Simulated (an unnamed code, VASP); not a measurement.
**Cross-check of LaBRh3 between VASP and the unnamed code**

Aim: how closely do two programs agree when they are given the same cell, functional and k mesh? The cell is taken from a series of runs on this material, whose earlier steps may have relaxed, scaled, displaced or heated it; both programs get it as it stands.

Program: the unnamed code. Level of theory: plane waves, with VASP 6.6.1 beside it; PBEsol. Results are calculated unless marked as measured.

### Step 1. The structure

The structure is cubic, space group Pm-3m (No. 221). The conventional cell has a = 4.223 Å, b = 4.223 Å, c = 4.223 Å, α = 90.00°, β = 90.00°, γ = 90.00°. La has 12 Rh at 2.99 Å and 8 B at 3.66 Å nearest. Nearest to B lie 6 Rh at 2.11 Å and 8 La at 3.66 Å. Rh has 2 B at 2.11 Å and 8 Rh at 2.99 Å and 4 La at 2.99 Å nearest. Farther neighbours are not listed.

### Step 2. The unnamed code: zone-centre phonons, PBEsol

The unnamed code runs on its PAW soft_1 files.

Second derivatives magnify differences that forces hide, and they need a tight electronic threshold.

The input, input.yaml:

```yaml
crystal:
  lattice:
    - [4.2232792706, 0.0, 0.0]
    - [0.0, 4.2232792706, 0.0]
    - [0.0, 0.0, 4.2232792706]
  atoms:
    - { symbol: La, position: [0.0, 0.0, 0.0] }
    - { symbol: B, position: [0.5, 0.5, 0.5] }
    - { symbol: Rh, position: [0.0, 0.5, 0.5] }
    - { symbol: Rh, position: [0.5, 0.0, 0.5] }
    - { symbol: Rh, position: [0.5, 0.5, 0.0] }
kpoints:
  mp_grid: { grid: [8, 8, 8] }
hamiltonian:
  xc: pbesol
  pseudopotentials: { kind: paw, paw: { folder: soft_1 }, xc_functional: pbe }
scf:
  occupations: { method: methfessel_paxton, width: 0.2 }
output:
  eigenvalues: true
phonons:
  method: dfpt
```

The run is started by

```
$ dft run input.yaml --threads 4 --pin off --max-ram 10240MiB --backend cpu --events-out ev --progress --plain --runs-dir out
```

Numbers of over 12 decimals in the logs are rounded to 6 here.

The log of the run:

```text
zone centre: on kpoints.mp_grid the ground state, and the responses unless they are solved on pairs of k-points, stand on 125 of the mesh's 512 k-points, reduced under 8 symmetry operations, with k and −k counted as one. Each operation leaves every solved displacement unchanged or reverses it
Engine: dft, aarch64-unknown-linux-gnu
Pseudopotentials: kind: paw
Pseudopotential: La, paw, valence charge 11, recommended cutoff 420 eV (normal), soft_1/La.paw
Pseudopotential: B, paw, valence charge 3, recommended cutoff 420 eV (normal), soft_1/B.paw
Pseudopotential: Rh, paw, valence charge 17, recommended cutoff 420 eV (normal), soft_1/Rh.paw
Functional definition: PBEsol
  exchange = pbesol_x
  correlation = pbesol_c
Crystal: 5 atoms, lattice volume = 75.327 Å³
Basis set: ecut = 420 eV, 1419 PW (Γ), exchange–correlation on 60×60×60 points (8 copies of the dense FFT grid, shifted against one another)
Bands: 39, of which v1, the nominal top of the filled ones, is band 33 counted from 1 (32 counted from 0)
Symmetry: 48 space group operations
k-points: 125 of 512 (irreducible under 8 space group operations)
Non-local potential: La, projectors of the file, l = 0: 3, l = 1: 2, l = 2: 2, l = 3: 3
Non-local potential: B, projectors of the file, l = 0: 2, l = 1: 2, l = 2: 1
Non-local potential: Rh, projectors of the file, l = 0: 3, l = 1: 2, l = 2: 2, l = 3: 1
PAW form: soft (Blöchl's): semilocal exchange-correlation on the pseudo side does not see the compensation charge
PAW frozen core: La, regenerated for the run's functional, and the local potential with it (the file was generated under x = pbe(κ = 0.804, μ = 0.219515), c = pbe(β = 0.066725))
PAW frozen core: B, regenerated for the run's functional, and the local potential with it (the file was generated under x = pbe(κ = 0.804, μ = 0.219515), c = pbe(β = 0.066725))
PAW frozen core: Rh, regenerated for the run's functional, and the local potential with it (the file was generated under x = pbe(κ = 0.804, μ = 0.219515), c = pbe(β = 0.066725))
PAW one-centre angular grid: La, 590 points (default); XC on 64 Gauss nodes
PAW one-centre angular grid: B, 110 points (default); XC on 64 Gauss nodes
PAW one-centre angular grid: Rh, 590 points (default); XC on 64 Gauss nodes
Initial density: superposition of atomic densities (chi_scale 0.1, normalization cell, long waves kept (reshape's long-wave potential 0.00 eV rms))
Initial wavefunctions: pseudopotential atomic-orbital guess
Functional: x = pbesol(κ = 0.804, μ = 0.123457), c = pbesol(β = 0.046)
SCF iter   1: F=—  HF=-25345.091341 eV  |F-HF|=—  |Δ(HF+E_count)|=         —  Δρ=3.68e-1  dr2=1.85e2  ethr=3.10e-3  ⟨swp⟩=4.3  Hψ=38371  notcnv=0
automatic band count: the SCF goes on with 45 bands, as 39 were too few: the levels above may hold too much charge
preconditioner: auto → Kerker (q_TF=auto, 2.662 Å⁻¹)  [metal: Δε(μ)=0.009 eV  Ē_g=6.655 eV  σ=0.200 eV  W_gap=0.04  n_scr=26 (ndim 8)  ℏωp=26.7 eV  f_vac=0.000  D(μ)=14.36/eV (n_scr^D=250)]
SCF iter   2: F=—  HF=-25336.635717 eV  |F-HF|=—  |Δ(HF+E_count)|=    8.46e0  S|Δr|=    0.00e0  Δρ=1.55e-1  dr2=3.31e1  ethr=3.10e-3  ⟨swp⟩=3.2  Hψ=12325  notcnv=0  defer=129
SCF iter   3: F=—  HF=-25335.066126 eV  |F-HF|=—  |Δ(HF+E_count)|=    1.57e0  S|Δr|=    0.00e0  Δρ=8.21e-2  dr2=7.92e0  ethr=3.10e-3  ⟨swp⟩=2.7  Hψ=9505  notcnv=0  defer=127
SCF iter   4: F=—  HF=-25334.478964 eV  |F-HF|=—  |Δ(HF+E_count)|=   5.87e-1  S|Δr|=    0.00e0  Δρ=4.75e-2  dr2=2.62e0  ethr=3.10e-3  ⟨swp⟩=2.1  Hψ=7536  notcnv=0  defer=125
SCF iter   5: F=—  HF=-25334.214984 eV  |F-HF|=—  |Δ(HF+E_count)|=   2.64e-1  S|Δr|=    0.00e0  Δρ=3.18e-2  dr2=1.21e0  ethr=3.10e-3  ⟨swp⟩=2.0  Hψ=6842  notcnv=0  defer=125
SCF iter   6: F=—  HF=-25334.030848 eV  |F-HF|=—  |Δ(HF+E_count)|=   1.84e-1  S|Δr|=    0.00e0  Δρ=1.94e-2  dr2=4.59e-1  ethr=1.86e-3  ⟨swp⟩=2.3  Hψ=6927  notcnv=0  defer=125
SCF iter   7: F=—  HF=-25333.909076 eV  |F-HF|=—  |Δ(HF+E_count)|=   1.22e-1  S|Δr|=    0.00e0  Δρ=5.52e-3  dr2=3.69e-2  ethr=7.06e-4  ⟨swp⟩=2.8  Hψ=10688  notcnv=0  defer=264
SCF iter   8: F=—  HF=-25333.897757 eV  |F-HF|=—  |Δ(HF+E_count)|=   1.13e-2  S|Δr|=    0.00e0  Δρ=6.22e-4  dr2=1.80e-4  ethr=5.67e-5  ⟨swp⟩=2.4  Hψ=9209  notcnv=0  defer=456
SCF iter   9: F=—  HF=-25333.897839 eV  |F-HF|=—  |Δ(HF+E_count)|=   8.23e-5  S|Δr|=    0.00e0  Δρ=5.65e-4  dr2=3.87e-4  ethr=2.77e-7  ⟨swp⟩=2.1  Hψ=9396  notcnv=0  defer=471
SCF iter  10: F=—  HF=-25333.897722 eV  |F-HF|=—  |Δ(HF+E_count)|=   1.17e-4  S|Δr|=    0.00e0  Δρ=1.12e-4  dr2=1.49e-5  ethr=2.77e-7  ⟨swp⟩=2.0  Hψ=7546  notcnv=0  defer=486
SCF iter  11: F=—  HF=-25333.897721 eV  |F-HF|=—  |Δ(HF+E_count)|=   1.13e-6  S|Δr|=    0.00e0  Δρ=1.33e-5  dr2=2.18e-7  ethr=2.29e-8  ⟨swp⟩=2.0  Hψ=7836  notcnv=0  defer=486
SCF iter  12: F=—  HF=-25333.897717 eV  |F-HF|=—  |Δ(HF+E_count)|=   4.26e-6  S|Δr|=    0.00e0  Δρ=2.11e-6  dr2=4.20e-9  ethr=3.35e-10  ⟨swp⟩=2.2  Hψ=8783  notcnv=0  defer=517
SCF iter  13: F=—  HF=-25333.897717 eV  |F-HF|=—  |Δ(HF+E_count)|=   1.30e-9  S|Δr|=    0.00e0  Δρ=4.82e-7  dr2=2.17e-10  ethr=6.45e-12  ⟨swp⟩=2.0  Hψ=8520  notcnv=0  defer=517
SCF iter  14: F=—  HF=-25333.897717 eV  |F-HF|=—  |Δ(HF+E_count)|=  4.00e-11  S|Δr|=    0.00e0  Δρ=1.08e-7  dr2=1.55e-11  ethr=1.00e-12  ⟨swp⟩=2.1  Hψ=7187  notcnv=0  defer=517
SCF iter  15: F=-25333.897717 eV  HF=-25333.897717 eV  |F-HF|=0.00e0  |Δ(HF+E_count)|=  1.09e-11  S|Δr|=    0.00e0  Δρ=2.25e-8  dr2=6.15e-13  ethr=1.00e-12  ⟨swp⟩=11.7  Hψ=28024  notcnv=0
SCF 1 converged in 15 iterations: F = -25333.897717 eV  dr2 = 6.15e-13
  greatest PAW one-centre occupation: 0.999 electrons in one spin orbital (limit 2), on the Rh atom at site 4 (counted from 0), in its partial waves of l = 0
DFPT response loops at Γ: preconditioner auto → Kerker (q_TF=auto, 2.662 Å⁻¹) (partly filled bands, converged f_vac=0.000); β = 1.00, the filter's whole step (`scf.mixing.beta` (0.50) is not read by the response loops under this deck's `scf.mixing.preconditioner`; to damp them name `kerker` or `kerker_dos`, under which they read `scf.mixing.beta`, and type it under 1.00, their step now; both keys bind the ground state too); Broyden in place of MSR1
SCF converged after 15 iterations
Stability not checked: this state was not tested for a lower state beside it, because cold or Methfessel-Paxton smearing, or corrected tetrahedra, fill the levels in a way that the test cannot read (fill_not_monotonic; see scf.lower_state_search)
Free energy (F): -25333.897717 eV
Harris-Foulkes:  -25333.897717 eV  (|F-HF|=0.00e0)
Internal energy: -25333.886213 eV  (E = F + TS)
E sigma→0 (E₀):  -25333.894841 eV
Entropy (-TS):   -0.011504 eV (-2.301 meV/atom)
Fermi energy:    18.038841 eV
--- Per-component energies (eV) ---
  E_band       = -368.238928
  E_kinetic    = 1855.565986
  E_local      = -5844.227164  (includes V_loc(G=0)·N_el)
  E_nonlocal   = 1003.754795
  E_hartree    = 2255.592273
  E_xc         = -778.879691
  E_vxc        = -944.560741  (∫ρ·V_xc dr)
  E_paw        = -16027.696691  (= ΣΔE_a)
  E_vpaw       = -949.956534  (= ΣTr[D̂ρ^β])
  E_aug_tail   = 0.000233  (compensation charges beyond the density's cutoff)
  E_ewald      = -7799.008301
  E_core_change = 1.012349  (= ΣΔE_core)
  E_smearing   = -0.011504  (= −TS)
  E_closure    = 0.000000  (closes the sum)
  Σ components = -25333.897717   (vs F -25333.897717, Δ=0.00e0)
--- Band table (eV; the first three rows and the last of 125) ---
  k-point 0: bands = [... 29 lower, 17.4638, 17.4638, 18.2514, 18.2824, 18.2824, 18.2824, 21.4439, 21.4439, ... 8 higher]
  k-point 1: bands = [... 29 lower, 16.9941, 17.7516, 18.1334, 18.2827, 18.7711, 18.7711, 21.4298, 21.4518, ... 8 higher]
  k-point 2: bands = [... 29 lower, 16.7810, 17.6208, 17.8035, 18.2835, 19.4018, 19.4018, 21.3961, 21.4865, ... 8 higher]
  k-point 124: bands = [... 29 lower, 18.1109, 18.1109, 18.1109, 20.1340, 20.1340, 20.1340, 20.8346, 20.8346, ... 8 higher]
--- Phonons (Γ-DFPT): 4 representative perturbations + reference, on 125 of 512 k-points (Σ response iterations 14) ---
  k mesh reduced under 8 symmetry operations, with k and −k counted as one. Each operation leaves every solved displacement unchanged or reverses it
  ASR residual: 1.669e-5 → 0.000e0 eV/Å²; symmetrization residual: 7.655e-6 eV/Å²
  ASR residual per site (eV/Å²): 1.80e-6 6.55e-6 1.67e-5 1.67e-5 1.67e-5
  Γ frequencies (cm⁻¹): 0.00 0.00 0.00 96.55 96.55 96.55 139.56 139.56 139.56 156.36 156.36 156.36 487.04 487.04 487.04
  non-analytic LO–TO correction: not included (Born effective charges unavailable; polar crystals: no LO–TO splitting at Γ)
```

Wall time 68 s (4 threads of Arm Neoverse V2, shared host); peak memory 1.5 GiB.

[end of part 1 of 3]

[Lines on the potential files, build, host, timing and source positions are cut from VASP's logs without a mark.]

[Logs are printed without paths, hosts, clocks, repeated set-up lines and the standing remarks that a program may print on its own settings, such as how far it seeks lower states.]

[Hosts, paths, dates, database ids (printed as entryN), source tags and the programs' standing remarks are cut or masked in the printed files.]

[VASP runs that did not converge can be left out without a line of their own.]
